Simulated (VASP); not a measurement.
# TaCuN2 (R-3m) in VASP: further runs

Runs on TaCuN2. Level: PBEsol. Tasks: single point.

All numbers are computed with VASP 6.6.1; they aren't measurements. Logs are shortened: lines on timing, memory, paths and dates and some standing lists are left out, and cuts for length are marked.

## (1) The cell of the first run

Symmetry: R-3m, No. 166, trigonal system. The conventional cell has a = 3.045 Å, b = 3.045 Å, c = 17.137 Å, α = 90.00°, β = 90.00°, γ = 120.00°. Within 2.7 Å of Ta (site symmetry -3m) lie 6 N at 2.06 Å. Cu (site symmetry -3m) has 2 N at 1.79 Å within 2.4 Å. Within 2.4 Å of N (site symmetry 3m) lie 1 Cu at 1.79 Å and 3 Ta at 2.06 Å.

## (2) Single point, PBEsol (11.46 Å³/atom)

INCAR

```
SYSTEM = TaCuN2
ALGO = Normal
EDIFF = 1E-6
ENCUT = 520
GGA = PS
ISIF = 2
ISMEAR = 0
LASPH = .TRUE.
LCHARG = .TRUE.
LELF = .TRUE.
LREAL = .FALSE.
LVHAR = .TRUE.
LWAVE = .FALSE.
NBANDS = 24
NELM = 80
PREC = Accurate
SIGMA = 0.02
```

KPOINTS

```
k-points
0
G
  12 12 12
  0 0 0
```

POSCAR

```
TaCuN2
1.0
    1.5222933889      0.8788964978      5.7121739582
   -1.5222933889      0.8788964978      5.7121739582
    0.0000000000     -1.7577929957      5.7121739582
Ta Cu N
1 1 2
Direct
    0.5000000000      0.5000000000      0.5000000000
    0.0000000000      0.0000000000      0.0000000000
    0.1044988736      0.1044988736      0.1044988736
    0.8955011264      0.8955011264      0.8955011264
```

Potentials or basis: VASP PAW PBE potentials, release 64 (Ta_pv, Cu, N).

Command:

```
cat potpaw_PBE.64/Ta_pv/POTCAR potpaw_PBE.64/Cu/POTCAR potpaw_PBE.64/N/POTCAR > POTCAR
mpirun -np 1 vasp_std > vasp.out
```

OUTCAR:

```text
SYSTEM = TaCuN2
   EDIFF = 1E-6
   ENCUT = 520
   GGA = PS
   ISIF = 2
   ISMEAR = 0
   LASPH = .TRUE.
   LREAL = .FALSE.
   NELM = 80
   PREC = Accurate

 ion  position               nearest neighbor table
   1  0.500  0.500  0.500-   3 2.06   4 2.06   3 2.06   3 2.06   4 2.06   4 2.06
   2  0.000  0.000  0.000-   3 1.79   4 1.79
   3  0.104  0.104  0.104-   2 1.79   1 2.06   1 2.06   1 2.06
   4  0.896  0.896  0.896-   2 1.79   1 2.06   1 2.06   1 2.06

  LATTYP: Found a trigonal (rhomboedric) cell.
 ALAT       =     5.9765180117
 COS(alpha) =     0.8702431623

  Lattice vectors:

 A1 = (   1.5222933889,   0.8788964978,   5.7121739582)
 A2 = (  -1.5222933889,   0.8788964978,   5.7121739582)
 A3 = (   0.0000000000,  -1.7577929957,   5.7121739582)

Analysis of symmetry for initial positions (statically):
=====================================================================
 Subroutine PRICEL returns:
 Original cell was already a primitive cell.

 Routine SETGRP: Setting up the symmetry group for a
 trigonal (rhombohedral) supercell.

 Subroutine GETGRP returns: Found 12 space group operations
 (whereof 12 operations were pure point group operations)
 out of a pool of 12 trial point group operations.

The static configuration has the point symmetry D_3d.

Analysis of symmetry for dynamics (positions and initial velocities):
=====================================================================
 Subroutine PRICEL returns:
 Original cell was already a primitive cell.

 Routine SETGRP: Setting up the symmetry group for a
 trigonal (rhombohedral) supercell.

 Subroutine GETGRP returns: Found 12 space group operations
 (whereof 12 operations were pure point group operations)
 out of a pool of 12 trial point group operations.

The dynamic configuration has the point symmetry D_3d.

 Subroutine INISYM returns: Found 12 space group operations
 (whereof 12 operations are pure point group operations),
 and found     1 'primitive' translations

----------------------------------------------------------------------------------------

                                     Primitive cell

  volume of cell :      45.8552

  direct lattice vectors                    reciprocal lattice vectors
     1.522293389  0.878896498  5.712173958     0.328451798  0.189631734  0.058354899
    -1.522293389  0.878896498  5.712173958    -0.328451798  0.189631734  0.058354899
     0.000000000 -1.757792996  5.712173958     0.000000000 -0.379263467  0.058354899

  length of vectors
     5.976518012  5.976518012  5.976518012     0.383726559  0.383726559  0.383726559

  position of ions in fractional coordinates (direct lattice)
     0.500000000  0.500000000  0.500000000
     0.000000000  0.000000000  0.000000000
     0.104498874  0.104498874  0.104498874
     0.895501126  0.895501126  0.895501126

  ion indices of the primitive-cell ions
   primitive index   ion index
                 1           1
                 2           2
                 3           3
                 4           4

----------------------------------------------------------------------------------------

 KPOINTS: k-points

Automatic generation of k-mesh.
 Grid dimensions read from file:
 generate k-points for:   12   12   12

 Generating k-lattice:

  Cartesian coordinates                     Fractional coordinates (reciprocal lattice)
     0.027370983  0.015802644  0.004862908     0.083333333  0.000000000  0.000000000
    -0.027370983  0.015802644  0.004862908     0.000000000  0.083333333  0.000000000
     0.000000000 -0.031605289  0.004862908     0.000000000  0.000000000  0.083333333

  Length of vectors
     0.031977213  0.031977213  0.031977213

  Shift w.r.t. Gamma in fractional coordinates (k-lattice)
     0.000000000  0.000000000  0.000000000

 Subroutine IBZKPT returns following result:
 ===========================================

 Found    189 irreducible k-points:

 Following reciprocal coordinates:
            Coordinates               Weight
  0.000000  0.000000  0.000000      1.000000
  0.083333  0.000000  0.000000      6.000000
  0.166667 -0.000000  0.000000      6.000000
  0.250000 -0.000000  0.000000      6.000000
  0.333333  0.000000  0.000000      6.000000
  0.416667 -0.000000  0.000000      6.000000
[... 16 lines left out ...]
  0.500000  0.166667  0.000000     12.000000
 -0.416667  0.166667 -0.000000     12.000000
 [... further k-points ...]
   k-points           NKPTS =    189   k-points in BZ     NKDIM =    189   number of bands    NBANDS=     24
   number of dos      NEDOS =    301   number of ions     NIONS =      4
   total plane-waves  NPLWV = 110592
   dimension x,y,z NGX =    48 NGY =   48 NGZ =   48
   dimension x,y,z NGXF=    96 NGYF=   96 NGZF=   96
   ions per type =               1   1   2
   NGX,Y,Z   is equivalent  to a cutoff of  13.35, 13.35, 13.35 a.u.
   NGXF,Y,Z  is equivalent  to a cutoff of  26.70, 26.70, 26.70 a.u.
 SYSTEM =  TaCuN2
   PREC   = accura    normal or accurate (medium, high low for compatibility)
   ISTART =      0    job   : 0-new  1-cont  2-samecut
   ICHARG =      2    charge: 1-file 2-atom 10-const
   ISPIN  =      1    spin polarized calculation?
   LNONCOLLINEAR =      F non collinear calculations
   LSORBIT =      F    spin-orbit coupling
   LASPH  =      T    aspherical Exc in radial PAW
   ENCUT  =  520.0 eV  38.22 Ry    6.18 a.u.  11.11 11.11 11.11*2*pi/ulx,y,z
   NELM   =     80;   NELMIN=  2; NELMDL= -5     # of ELM steps
   EDIFF  = 0.1E-05   stopping-criterion for ELM
   LREAL  =      F    real-space projection
   EDIFFG = 0.1E-04   stopping-criterion for IOM
   NSW    =      0    number of steps for IOM
   IBRION =     -1    ionic relax: 0-MD 1-quasi-New 2-CG
   NFREE  =      0    steps in history (QN), initial steepest desc. (CG)
   ISIF   =      2    stress and relaxation
   ISYM   =      2    0-nonsym 1-usesym 2-fastsym
   POTIM  = 0.5000    time-step for ionic-motion
   TEBEG  =    0.0;   TEEND  =   0.0 temperature during run
   PSTRESS=    0.0 pullay stress
   NELECT =      32.0000    total number of electrons
   NUPDOWN=      -1.0000    fix difference up-down
   EMIN   =  10.00;   EMAX   =-10.00  energy-range for DOS
   EFERMI =   0.00;   METHOD = LEGACY
   ISMEAR =     0;   SIGMA  =   0.02  broadening in eV -4-tet -1-fermi 0-gaus
   EFERMI_NEDOS =   21; number of points for ismear=-14 and -15
   IALGO  =     38    algorithm
   IMIX   =      4    mixing-type and parameters
     AMIX     =   0.40;   BMIX     =  1.00
     AMIX_MAG =   1.60;   BMIX_MAG =  1.00
  volume/ion in A,a.u.               =      11.46        77.36
  Fermi-wavevector in a.u.,A,eV,Ry     =   1.452096  2.744063 28.688998  2.108582
  Thomas-Fermi vector in A             =   2.569517
   LORBIT       =      0    0 simple, 1 ext, 2 COOP (PROOUT), +10 PAW based schemes
   GGA     = PS    functional components
   LHFCALC =     F    Hartree Fock is set to
   AEXX    =    0.0000 exact exchange contribution
   IVDW    =     0    specifies the selected vdW correction
   LEPSILON=     F    determine dielectric tensor
   LRPA    =     F    only Hartree local field effects (RPA)
 non-spin polarized calculation
 Gauss-broadening in eV      SIGMA  =   0.02
  energy-cutoff  :      520.00
  volume of cell :       45.86
 maximum number of plane-waves:      1258
 NGX is ok and might be reduce to    48
   NGX = 23   NGY = 23   NGZ = 23

 number of electron      31.9999996 magnetization

 Free energy of the ion-electron system (eV)
  ---------------------------------------------------
  ext. energy  EPLUGINS =         0.00000000
  ---------------------------------------------------
  free energy    TOTEN  =       -36.33873334 eV

  energy without entropy =      -36.33873334  energy(sigma->0) =      -36.33873334

 E-fermi :   5.9232     XC(G=0): -12.1692

 val. band max:        5.8209879428   @ k =   0.5000   0.5000   0.5000
 cond. band min:       6.0300138961   @ k =   0.5000  -0.0000   0.0000
 fundamental gap:      0.2090259533
 Fermi energy:         5.9231574814

 k-point     1 :       0.0000    0.0000    0.0000
  band No.  band energies     occupation
      1     -29.4768      2.00000
      2     -29.0630      2.00000
      3     -29.0630      2.00000
      4     -10.9813      2.00000
      5      -7.9603      2.00000
      6      -2.5550      2.00000
[... 16 lines left out ...]
     23      14.0739      0.00000
     24      15.8281      0.00000

 k-point     2 :       0.0833    0.0000    0.0000
  band No.  band energies     occupation
      1     -29.4658      2.00000
      2     -29.1245      2.00000
      3     -29.0758      2.00000
      4     -10.8262      2.00000
      5      -8.0455      2.00000
      6      -2.4081      2.00000
[... 16 lines left out ...]
     23      14.8531      0.00000
     24      15.8544      0.00000

 k-point     3 :       0.1667   -0.0000    0.0000
  band No.  band energies     occupation
      1     -29.4357      2.00000
      2     -29.2884      2.00000
      3     -29.1105      2.00000
      4     -10.4008      2.00000
      5      -8.2700      2.00000
      6      -1.9921      2.00000
[... 16 lines left out ...]
     23      15.7603      0.00000
     24      16.1206      0.00000

 k-point     4 :       0.2500   -0.0000    0.0000
  band No.  band energies     occupation
      1     -29.5072      2.00000
      2     -29.3918      2.00000
      3     -29.1574      2.00000
      4      -9.8297      2.00000
      5      -8.5342      2.00000
      6      -1.4166      2.00000
[... 16 lines left out ...]
     23      15.4042      0.00000
     24      16.6900      0.00000

 k-point     5 :       0.3333    0.0000    0.0000
  band No.  band energies     occupation
      1     -29.7151      2.00000
      2     -29.3501      2.00000
      3     -29.2039      2.00000
      4      -9.4096      2.00000
      5      -8.5899      2.00000
      6      -1.1283      2.00000
[... 16 lines left out ...]
     23      14.2569      0.00000
     24      16.8921      0.00000

 k-point     6 :       0.4167   -0.0000    0.0000
  band No.  band energies     occupation
      1     -29.8629      2.00000
      2     -29.3189      2.00000
      3     -29.2376      2.00000
      4      -9.4041      2.00000
      5      -8.2708      2.00000
      6      -1.4838      2.00000
[... 16 lines left out ...]
     23      14.5362      0.00000
     24      17.1339      0.00000
[... 379 lines left out ...]
 k-point    21 :       0.3333    0.1667    0.0000
  band No.  band energies     occupation
      1     -29.5691      2.00000
      2     -29.3740      2.00000
      3     -29.2239      2.00000
      4      -9.4936      2.00000
      5      -8.6888      2.00000
      6      -1.1984      2.00000
[... 16 lines left out ...]
     23      15.9070      0.00000
     24      16.3236      0.00000

 k-point    22 :       0.4167    0.1667    0.0000
  band No.  band energies     occupation
      1     -29.7101      2.00000
      2     -29.3418      2.00000
      3     -29.3004      2.00000
      4      -8.9673      2.00000
      5      -8.8720      2.00000
      6      -0.6597      2.00000
[... 16 lines left out ...]
     23      15.3122      0.00000
     24      16.1530      0.00000

 k-point    23 :       0.5000    0.1667    0.0000
  band No.  band energies     occupation
      1     -29.8084      2.00000
      2     -29.3699      2.00000
      3     -29.3069      2.00000
      4      -9.0783      2.00000
      5      -8.4727      2.00000
      6      -0.9333      2.00000
[... 16 lines left out ...]
     23      15.2825      0.00000
     24      16.0947      0.00000

 k-point    24 :      -0.4167    0.1667   -0.0000
  band No.  band energies     occupation
      1     -29.8436      2.00000
      2     -29.3915      2.00000
      3     -29.2981      2.00000
      4      -9.1417      2.00000
      5      -8.2907      2.00000
      6      -1.1579      2.00000
[... 16 lines left out ...]
     23      15.1847      0.00000
     24      16.1579      0.00000

 [... further k-points ...]

------------------------ aborting loop because EDIFF is reached ----------------------------------------

  FORCE on cell =-STRESS in cart. coord.  units (eV):
  Direction    XX          YY          ZZ          XY          YZ          ZX
  --------------------------------------------------------------------------------------
  -------------------------------------------------------------------------------------
  Total        4.5715905      4.5715905      4.7354202      0.0000000     -0.0000000      0.0000000
  in kB      159.7309704    159.7309704    165.4551684      0.0000000     -0.0000000      0.0000000
  external PRESSURE =     161.6390364 kB  Pullay stress =       0.0000000 kB

 VOLUME and BASIS-vectors are now :
 -----------------------------------------------------------------------------
  energy-cutoff  :      520.00
  volume of cell :       45.86
      direct lattice vectors                 reciprocal lattice vectors
     1.522293389  0.878896498  5.712173958     0.328451798  0.189631734  0.058354899
    -1.522293389  0.878896498  5.712173958    -0.328451798  0.189631734  0.058354899
     0.000000000 -1.757792996  5.712173958     0.000000000 -0.379263467  0.058354899

 POSITION                                       TOTAL-FORCE (eV/Angst)
 -----------------------------------------------------------------------------------
      0.00000     -0.00000      8.56826         0.000000      0.000000     -0.000000
      0.00000      0.00000      0.00000         0.000000      0.000000     -0.000000
      0.00000     -0.00000      1.79075         0.000000      0.000000     -0.025951
      0.00000     -0.00000     15.34577         0.000000     -0.000000      0.025951
 -----------------------------------------------------------------------------------
    total drift:                               -0.000000      0.000000     -0.000000

  FREE ENERGIE OF THE ION-ELECTRON SYSTEM (eV)
  ---------------------------------------------------
  free  energy   TOTEN  =       -36.3387333416 eV

  energy  without entropy=      -36.3387333416  energy(sigma->0) =      -36.33873334
```

It took 4.5 min on 1 thread of Intel Xeon 6975P-C (Granite Rapids), shared host; peak memory 0.47 GiB.

What came out:

```yaml
Free_energy: -36.3387 eV
Pressure: 16.2 GPa
Largest_force: 0.026 eV/Å
Band_gap_on_the_k_mesh: 0.21 eV (least direct gap 0.64 eV)
```

Forces in eV/Å, atoms in the order of the input:
```
Ta   0.000  0.000  0.000
Cu   0.000  0.000  0.000
N    0.000  0.000 -0.026
N    0.000  0.000  0.026
```

Stress tensor (GPa, compression positive):
```
15.97  0.00  0.00
 0.00 15.97  0.00
 0.00  0.00 16.55
```

Levels at points of the mesh, in eV from the valence-band top:
| k point | band 14 | band 15 | band 16 | band 17 | band 18 | band 19 |
| --- | --- | --- | --- | --- | --- | --- |
| (0.00, 0.00, 0.00) | -2.06 | -1.12 | -1.12 | 1.32 | 1.32 | 1.41 |
| (0.50, 0.00, 0.00) | -1.15 | -0.60 | -0.43 | 0.21 | 3.45 | 3.88 |
| (0.50, 0.50, 0.00) | -1.82 | -1.69 | -1.06 | 1.15 | 3.25 | 3.86 |
| (0.50, 0.50, 0.50) | -2.24 | 0.00 | 0.00 | 1.24 | 1.24 | 3.11 |

Caveat: the cell stands under pressure; the PAW data sets were made with another functional, which shifts forces and pressure a little; spin-orbit coupling is left out, which moves the levels of the heavy elements. A k mesh can miss the band edges.

(Part 1 of 2 ends here.)
